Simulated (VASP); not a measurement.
# Fe2CoO4: structure and properties in VASP, part 2 of 2

Wanted: the relaxed cell of Fe2CoO4 and its properties. Left out of this account: 1 further run (phonons: its modes failed a check). The start is a computed cell from the Materials Project.

VASP 6.6.1; SCAN, spin-polarised from a ferromagnetic start; plane waves and PAW (Fe, Co, O).

Still holding for the runs below: The magnetic state follows from one typed start and may not be the lowest.

So far, gap on the k-mesh (eV): step 2 (relaxing cell and atoms (SCAN)) 0.297; step 5 (density of states (SCAN)) 0.298.

## (6) Volume scan with SCAN, volume scale 0.94

An equation of state needs energies on both sides of the minimum, all on one mesh and cutoff.

File INCAR:

```
SYSTEM = Fe2CoO4
PREC = Accurate
ENCUT = 520
EDIFF = 1E-06
NELM = 100
ISMEAR = 0
SIGMA = 0.05
LREAL = .FALSE.
ALGO = Normal
METAGGA = SCAN
LASPH = .TRUE.
NBANDS = 85
ISPIN = 2
MAGMOM = 4.151 4.151 4.151 4.151 2.8 2.8 0.379 0.379 0.379 0.379 0.379 0.379 0.379 0.379
LMAXMIX = 4
LORBIT = 11
LWAVE = .FALSE.
LCHARG = .FALSE.
KPAR = 8
ISIF = 2
```

File POSCAR:

```
Fe2CoO4
1.0
    0.0000000000      4.1266296924      4.1266296924
    4.1266296924      0.0000000000      4.1266296924
    4.1266296924      4.1266296924      0.0000000000
Fe Co O
4 2 8
Direct
    0.6250000000      0.6250000000      0.1250000000
    0.6250000000      0.1250000000      0.6250000000
    0.1250000000      0.6250000000      0.6250000000
    0.6250000000      0.6250000000      0.6250000000
    0.2500000000      0.2500000000      0.2500000000
    0.0000000000      0.0000000000      0.0000000000
    0.8655587884      0.8655587884      0.4033236349
    0.8655587884      0.4033236349      0.8655587884
    0.4033236349      0.8655587884      0.8655587884
    0.8655587884      0.8655587884      0.8655587884
    0.3844412116      0.3844412116      0.8466763651
    0.3844412116      0.8466763651      0.3844412116
    0.8466763651      0.3844412116      0.3844412116
    0.3844412116      0.3844412116      0.3844412116
```

File KPOINTS:

```
Automatic mesh
0
Gamma
4 4 4
0 0 0
```

PAW data sets: Fe, Co and O (PBE family, release 64).

Launch:

```console
$ mpirun -np 8 vasp_std
```

The job ended after 4.3 min (8 MPI ranks of Intel Xeon Platinum 8488C (Sapphire Rapids), shared host; peak memory 4.2 GiB).

The scan keeps the cell's shape and the fractional positions fixed.

Numbers from this step:

* SCF cycles: 35
* bands: 85
* irreducible k-points: 8
* free energy (TOTEN): -177.0393 eV
* energy at zero smearing: -177.0392 eV
* Fermi energy: 5.189 eV
* pressure: 14.29 GPa
* moment of the cell, from the last line of the log: 26.00 μB
* gap on the k-mesh: 0.1141 eV
* least direct gap on the k-mesh: 0.1141 eV

Force by atom:

```
atom  x (eV/Å)  y (eV/Å)  z (eV/Å)   size
 Fe1     0.000     0.000     0.000  0.000
 Fe2     0.000     0.000     0.000  0.000
 Fe3     0.000     0.000     0.000  0.000
 Fe4     0.000     0.000     0.000  0.000
 Co5     0.000     0.000     0.000  0.000
 Co6     0.000     0.000     0.000  0.000
  O7    -0.183    -0.183     0.183  0.316
  O8    -0.183     0.183    -0.183  0.316
  O9     0.183    -0.183    -0.183  0.316
 O10     0.183     0.183     0.183  0.316
 O11     0.183     0.183    -0.183  0.316
 O12     0.183    -0.183     0.183  0.316
 O13    -0.183     0.183     0.183  0.316
 O14    -0.183    -0.183    -0.183  0.316
```

The pressure here is 14.29 GPa.

## (7) Volume scan with SCAN, volume scale 0.96

INCAR is that of step 6.

POSCAR, as its differences from that of step 6:

```diff
@@ -2,5 +2,5 @@
 1.0
-    0.0000000000      4.1266296924      4.1266296924
-    4.1266296924      0.0000000000      4.1266296924
-    4.1266296924      4.1266296924      0.0000000000
+    0.0000000000      4.1556914223      4.1556914223
+    4.1556914223      0.0000000000      4.1556914223
+    4.1556914223      4.1556914223      0.0000000000
 Fe Co O
```

KPOINTS is that of step 6.

Launch:

```console
$ mpirun -np 8 vasp_std
```

It took 3.1 min on 8 MPI ranks; peak memory 4.3 GiB.

This step gave:

| Property | Result |
| --- | --- |
| SCF cycles | 26 |
| free energy (TOTEN) | -177.2635 eV |
| Fermi energy | 4.915 eV |
| pressure | 8.947 GPa |
| gap on the k-mesh | 0.1782 eV |
| least direct gap on the k-mesh | 0.1782 eV |

Force by atom:

```
atom  x (eV/Å)  y (eV/Å)  z (eV/Å)   size
 Fe1     0.000     0.000     0.000  0.000
 Fe2     0.000     0.000     0.000  0.000
 Fe3     0.000     0.000     0.000  0.000
 Fe4     0.000     0.000     0.000  0.000
 Co5     0.000     0.000     0.000  0.000
 Co6     0.000     0.000     0.000  0.000
  O7    -0.113    -0.113     0.113  0.195
  O8    -0.113     0.113    -0.113  0.195
  O9     0.113    -0.113    -0.113  0.195
 O10     0.113     0.113     0.113  0.195
 O11     0.113     0.113    -0.113  0.195
 O12     0.113    -0.113     0.113  0.195
 O13    -0.113     0.113     0.113  0.195
 O14    -0.113    -0.113    -0.113  0.195
```

The pressure falls from 14.29 to 8.95 GPa.

The run ends at a pressure of 8.95 GPa, with forces up to 0.20 eV/Å.

## (8) Volume scan with SCAN, volume scale 0.98

INCAR is that of step 7.

POSCAR, as its differences from that of step 7:

```diff
@@ -2,5 +2,5 @@
 1.0
-    0.0000000000      4.1556914223      4.1556914223
-    4.1556914223      0.0000000000      4.1556914223
-    4.1556914223      4.1556914223      0.0000000000
+    0.0000000000      4.1843522689      4.1843522689
+    4.1843522689      0.0000000000      4.1843522689
+    4.1843522689      4.1843522689      0.0000000000
 Fe Co O
```

KPOINTS is that of step 7.

Launch:

```console
$ mpirun -np 8 vasp_std
```

Wall time 3.8 min (8 MPI ranks); peak memory 4.3 GiB.

The pressure falls from 8.95 to 4.22 GPa.

The run ends at a pressure of 4.22 GPa, with forces up to 0.093 eV/Å.

## (9) Volume scan with SCAN, volume scale 1

INCAR is that of step 8.

POSCAR, as its differences from that of step 8:

```diff
@@ -2,5 +2,5 @@
 1.0
-    0.0000000000      4.1843522689      4.1843522689
-    4.1843522689      0.0000000000      4.1843522689
-    4.1843522689      4.1843522689      0.0000000000
+    0.0000000000      4.2126257770      4.2126257770
+    4.2126257770      0.0000000000      4.2126257770
+    4.2126257770      4.2126257770      0.0000000000
 Fe Co O
```

KPOINTS is that of step 8.

Launch:

```console
$ mpirun -np 8 vasp_std
```

The job ended after 2.9 min (8 MPI ranks; peak memory 4.3 GiB; 23 min of CPU time).

The pressure falls from 4.22 to 0.00 GPa.

The run ends at a pressure of 0.00 GPa, with forces up to 1.4e-4 eV/Å.

## (10) Volume scan with SCAN, volume scale 1.02

INCAR is that of step 9.

POSCAR, as its differences from that of step 9:

```diff
@@ -2,5 +2,5 @@
 1.0
-    0.0000000000      4.2126257770      4.2126257770
-    4.2126257770      0.0000000000      4.2126257770
-    4.2126257770      4.2126257770      0.0000000000
+    0.0000000000      4.2405247740      4.2405247740
+    4.2405247740      0.0000000000      4.2405247740
+    4.2405247740      4.2405247740      0.0000000000
 Fe Co O
```

KPOINTS is that of step 9.

Launch:

```console
$ mpirun -np 8 vasp_std
```

The job ended after 2.7 min (8 MPI ranks; peak memory 4.3 GiB).

The pressure falls from 0.00 to -3.81 GPa.

The run ends at a pressure of -3.81 GPa, with forces up to 0.084 eV/Å.

## (11) Volume scan with SCAN, volume scale 1.04

INCAR is that of step 10.

POSCAR, as its differences from that of step 10:

```diff
@@ -2,5 +2,5 @@
 1.0
-    0.0000000000      4.2405247740      4.2405247740
-    4.2405247740      0.0000000000      4.2405247740
-    4.2405247740      4.2405247740      0.0000000000
+    0.0000000000      4.2680614207      4.2680614207
+    4.2680614207      0.0000000000      4.2680614207
+    4.2680614207      4.2680614207      0.0000000000
 Fe Co O
```

KPOINTS is that of step 10.

Launch:

```console
$ mpirun -np 8 vasp_std
```

Run time: 3.2 min. Hardware: 8 MPI ranks; peak memory 4.3 GiB; 25 min of CPU time.

The pressure falls from -3.81 to -7.29 GPa.

The run ends at a pressure of -7.29 GPa, with forces up to 0.16 eV/Å.

## (12) Volume scan with SCAN, volume scale 1.06

A prediction first. A parabola through the 6 pressures of evenly scaled cells so far, P = -0.03 -202.3 t +461 t² GPa with t = ln(V/V₁) and V₁ the volume at scale 1, gives -10.25 GPa at t = +0.0583.

INCAR is that of step 11.

POSCAR, as its differences from that of step 11:

```diff
@@ -2,5 +2,5 @@
 1.0
-    0.0000000000      4.2680614207      4.2680614207
-    4.2680614207      0.0000000000      4.2680614207
-    4.2680614207      4.2680614207      0.0000000000
+    0.0000000000      4.2952472583      4.2952472583
+    4.2952472583      0.0000000000      4.2952472583
+    4.2952472583      4.2952472583      0.0000000000
 Fe Co O
```

KPOINTS is that of step 11.

Launch:

```console
$ mpirun -np 8 vasp_std
```

Run time: 3.7 min. Hardware: 8 MPI ranks; peak memory 4.4 GiB; 29 min of CPU time.

The pressure falls from -7.29 to -10.40 GPa. The parabola predicted -10.25 GPa, +0.15 GPa off.

## (13) Comparing the runs

Times are for 8 MPI ranks of Intel Xeon Platinum 8488C (Sapphire Rapids), shared host. The runs compared:

```
no.  volume scale  energy above the lowest point (meV/atom)  pressure (GPa)     time  memory (GiB)
  1          0.94                                     28.79           14.29  4.3 min           4.2
  2          0.96                                     12.77           8.947  3.1 min           4.3
  3          0.98                                      3.49           4.222  3.8 min           4.3
  4             1                                         0        -7.92e-5  2.9 min           4.3
  5          1.02                                      1.92          -3.808  2.7 min           4.3
  6          1.04                                      8.59          -7.290  3.2 min           4.3
  7          1.06                                     19.68          -10.40  3.7 min           4.4
```

## (14) Fit for SCAN

This step: Birch-Murnaghan fit, SCAN; plane waves and PAW (VASP 6.6.1).

No new run; the numbers come from the runs before.

Numbers from this step:

```yaml
pressure_derivative_of_the_bulk_modulus: 4.247
r_m_s_error_of_the_fit: 2.72e-5 eV/atom
minimum_inside_the_sampled_range: yes
bulk_modulus: 197.9 GPa
equilibrium_volume_of_the_fit: 10.71 Å³/atom
```

Energy above the fitted minimum against volume:

```
volume (Å³/atom)  energy above the fitted minimum (eV/atom)
          10.039                                     0.0288
          10.252                                     0.0128
          10.466                                    0.00352
          10.680                                     3.5e-5
          10.893                                    0.00196
          11.107                                    0.00862
          11.320                                     0.0197
```

The fitted volume lies +0.26 % from the relaxed one. At a finite cutoff and mesh the minimum of the energy and the zero of the stress don't quite coincide, and the relaxation stops at a threshold. The atoms bear forces along the scan, since they were held; freeing them would lower the modulus.

## (15) Optical spectrum (SCAN)

This step: SCAN, spin-polarised from a ferromagnetic start; plane waves and PAW (Fe, Co, O) (VASP 6.6.1).

LOPTICS sums transitions from filled to empty bands. The mesh is finer than in the run before. NBANDS is raised for it.

INCAR, as its differences from that of step 12:

```diff
@@ -11,3 +11,3 @@
 LASPH = .TRUE.
-NBANDS = 85
+NBANDS = 161
 ISPIN = 2
@@ -19,2 +19,4 @@
 KPAR = 8
-ISIF = 2
+LOPTICS = .TRUE.
+NEDOS = 1500
+CSHIFT = 0.1
```

POSCAR, as its differences from that of step 12:

```diff
@@ -2,5 +2,5 @@
 1.0
-    0.0000000000      4.2952472583      4.2952472583
-    4.2952472583      0.0000000000      4.2952472583
-    4.2952472583      4.2952472583      0.0000000000
+    0.0000000000      4.2126257770      4.2126257770
+    4.2126257770      0.0000000000      4.2126257770
+    4.2126257770      4.2126257770      0.0000000000
 Fe Co O
```

File KPOINTS:

```
Automatic mesh
0
Gamma
6 6 6
0 0 0
```

Launch:

```console
$ mpirun -np 8 vasp_std
```

Wall time 10 min (8 MPI ranks); peak memory 9.6 GiB; 80 min of CPU time.

With so small a gap the low-energy part of the spectrum hangs on the few k-points near the gap and is not converged. These are independent-particle spectra without excitons or local fields, and fine structure depends on the mesh and on CSHIFT.

This step gave:

| Property | Result |
| --- | --- |
| SCF cycles | 27 |
| bands | 161 |
| irreducible k-points | 16 |
| free energy (TOTEN) | -177.4427 eV |
| Fermi energy | 4.401 eV |
| pressure | -8.40e-4 GPa |
| moment of the cell, from the last line of the log | 26.00 μB |
| gap on the k-mesh | 0.2976 eV |
| least direct gap on the k-mesh | 0.2976 eV |

The imaginary dielectric function, xx has structure finer than the step of the table below, so its rows give means over 0.5 eV, whole bins alone (the curve runs from 0 to 25.0 eV). Peaks (eV: height): 1.02: 5.70, 2.86: 4.12, 5.36: 6.21, 16.38: 2.43.

The imaginary dielectric function, xx by photon energy; means over each step:

```
photon energy (eV)  imaginary dielectric function, xx
               0.5                              0.492
               1.0                               4.27
               1.5                               2.77
               2.0                               1.79
               2.5                               2.77
               3.0                               3.69
               3.5                               2.26
               4.0                               2.30
               4.5                               3.39
               5.0                               5.17
               5.5                               6.06
               6.0                               4.93
               6.5                               4.21
               7.0                               3.40
               7.5                               2.52
               8.0                               2.09
               8.5                               1.92
               9.0                               1.93
               9.5                               1.46
              10.0                               1.44
              10.5                               1.46
              11.0                               1.43
              11.5                               1.54
              12.0                               1.71
              12.5                               1.79
              13.0                               2.00
              13.5                               2.07
              14.0                               2.10
              14.5                               2.05
              15.0                               1.98
              15.5                               2.08
              16.0                               2.22
              16.5                               2.34
              17.0                               2.09
              17.5                               2.12
              18.0                               2.23
              18.5                               2.17
              19.0                               2.06
              19.5                               1.58
              20.0                               1.30
              20.5                               1.07
              21.0                              0.954
              21.5                               1.03
              22.0                               1.14
              22.5                               1.15
              23.0                              0.908
              23.5                              0.752
              24.0                              0.641
              24.5                              0.649
```

The real dielectric function, xx by photon energy:

photon energy (eV), real dielectric function, xx and a bar from the least value:
```
      0.0        7.8 ############################
      0.5        8.5 ##############################
      1.0        8.2 #############################
      1.5        5.3 ###################
      2.0        4.6 #################
      2.5        6.0 #####################
      3.0        4.4 ################
      3.5        4.1 ###############
      4.0        5.1 ##################
      4.5        6.1 ######################
      5.0        4.9 ##################
      5.5        3.0 ###########
      6.0        1.2 #####
      6.5        1.4 ######
      7.0        0.3 ##
      7.5        0.4 ##
      8.0        0.7 ###
      8.5        1.0 ####
      9.0        1.0 ####
      9.5        1.2 #####
     10.0        1.3 #####
     10.5        1.6 ######
     11.0        1.7 #######
     11.5        1.8 #######
     12.0        1.8 #######
     12.5        1.8 #######
     13.0        1.7 #######
     13.5        1.6 ######
     14.0        1.5 ######
     14.5        1.3 #####
     15.0        1.4 ######
     15.5        1.3 ######
     16.0        1.2 #####
     16.5        0.9 ####
     17.0        0.7 ###
     17.5        0.9 ####
     18.0        0.5 ##
     18.5        0.3 ##
     19.0       -0.1 
     19.5       -0.2 
     20.0       -0.1 
     20.5        0.0 #
     21.0        0.2 #
     21.5        0.3 ##
     22.0        0.3 ##
     22.5        0.1 #
     23.0        0.0 #
     23.5        0.0 #
     24.0        0.2 #
     24.5        0.2 ##
```

## (16) Band structure (SCAN), changed input

The mesh alone shows little of the dispersion and can miss band extrema, so KPOINTS_OPT adds a path through the symmetry points after the self-consistent cycle. Some settings are moved from the usual, to see what they do.

File INCAR:

```
SYSTEM = Fe2CoO4
PREC = Accurate
ENCUT = 700
EDIFF = 1E-06
NELM = 100
ISMEAR = -4
SIGMA = 0.02
LREAL = .FALSE.
ALGO = Normal
METAGGA = SCAN
LASPH = .TRUE.
NBANDS = 103
ISPIN = 2
MAGMOM = 4.151 4.151 4.151 4.151 2.8 2.8 0.379 0.379 0.379 0.379 0.379 0.379 0.379 0.379
LMAXMIX = 4
LORBIT = 11
LWAVE = .FALSE.
LCHARG = .FALSE.
KPAR = 8
```

POSCAR is that of step 15.

File KPOINTS:

```
Automatic mesh
0
Gamma
4 4 4
0 0 0
```

File KPOINTS_OPT:

```
Line mode
12
Line-mode
Reciprocal
  0.00000000   0.00000000   0.00000000 GAMMA
  0.50000000   0.00000000   0.50000000 X

  0.50000000   0.00000000   0.50000000 X
  0.50000000   0.25000000   0.75000000 W

  0.50000000   0.25000000   0.75000000 W
  0.37500000   0.37500000   0.75000000 K

  0.37500000   0.37500000   0.75000000 K
  0.00000000   0.00000000   0.00000000 GAMMA

  0.00000000   0.00000000   0.00000000 GAMMA
  0.50000000   0.50000000   0.50000000 L

  0.50000000   0.50000000   0.50000000 L
  0.62500000   0.25000000   0.62500000 U

  0.62500000   0.25000000   0.62500000 U
  0.50000000   0.25000000   0.75000000 W

  0.50000000   0.25000000   0.75000000 W
  0.50000000   0.50000000   0.50000000 L

  0.50000000   0.50000000   0.50000000 L
  0.37500000   0.37500000   0.75000000 K

  0.62500000   0.25000000   0.62500000 U
  0.50000000   0.00000000   0.50000000 X
```

Launch:

```console
$ mpirun -np 8 vasp_std
```

The job ended after 19 min (8 MPI ranks).

The run was cut off at its time limit.

The self-consistent loop had finished, and the limit fell in the path of KPOINTS_OPT; fewer path points or more time would be the way on.

## (17) Results

```json
{"relaxed volume": "10.68 Å³/atom", "relaxed conventional cell a, b, c": "8.425, 8.425, 8.425 Å", "space group after relaxing, within 0.02 Å": "Fd-3m (No. 227)", "moment of the cell (6×6×6 mesh)": "26 μB", "largest site moment (6×6×6 mesh)": "4.15 μB on Fe1", "band gap": "0.297 eV, direct", "gap among the points of the DOS mesh alone, an upper bound": "0.298 eV", "bulk modulus from the fit": "198 GPa", "volume from the fit": "10.7 Å³/atom", "strongest peak of ε2, mean over directions": "5.36 eV"}
```

**Reading.** With SCAN, Fe2CoO4 relaxes to 10.68 Å³/atom in space group Fd-3m, has a direct gap of 0.297 eV, keeps moments of up to 4.15 μB (6×6×6 mesh) and has a bulk modulus of 198 GPa at fixed shape and positions, an upper bound. Not obtained: band structure (SCAN), changed input, because the run hit its time limit. Bands along the symmetry lines (SCAN), spin up: On this path the gap is direct, 3.00 eV, with the valence top at Γ and the conduction bottom at Γ. Bands along the symmetry lines (SCAN), spin down: On this path the gap is indirect, 0.56 eV, with the valence top at L and the conduction bottom at Γ. The least direct gap is 0.62 eV. Semilocal functionals usually underestimate gaps. Only the typed magnetic starts were tried, so the magnetic ground state may differ and with it the other results. No search among competing phases was made, and a listed structure need not be the one stable at ambient conditions. All values are for a static lattice at zero temperature.

[Lines on the potential files, build, host, timing and source positions are cut from VASP's logs without a mark.]

[Logs are printed without paths, hosts, clocks, repeated set-up lines and the standing remarks that a program may print on its own settings, such as how far it seeks lower states.]

[Hosts, paths, dates, database ids (printed as entryN), source tags and the programs' standing remarks are cut or masked in the printed files.]

[A measured line is paired with the nearest computed mode of its activity, which favours agreement.]

[In band tables of VASP the shares of atoms and orbitals are scaled to a sum of 1 inside the atoms' spheres.]
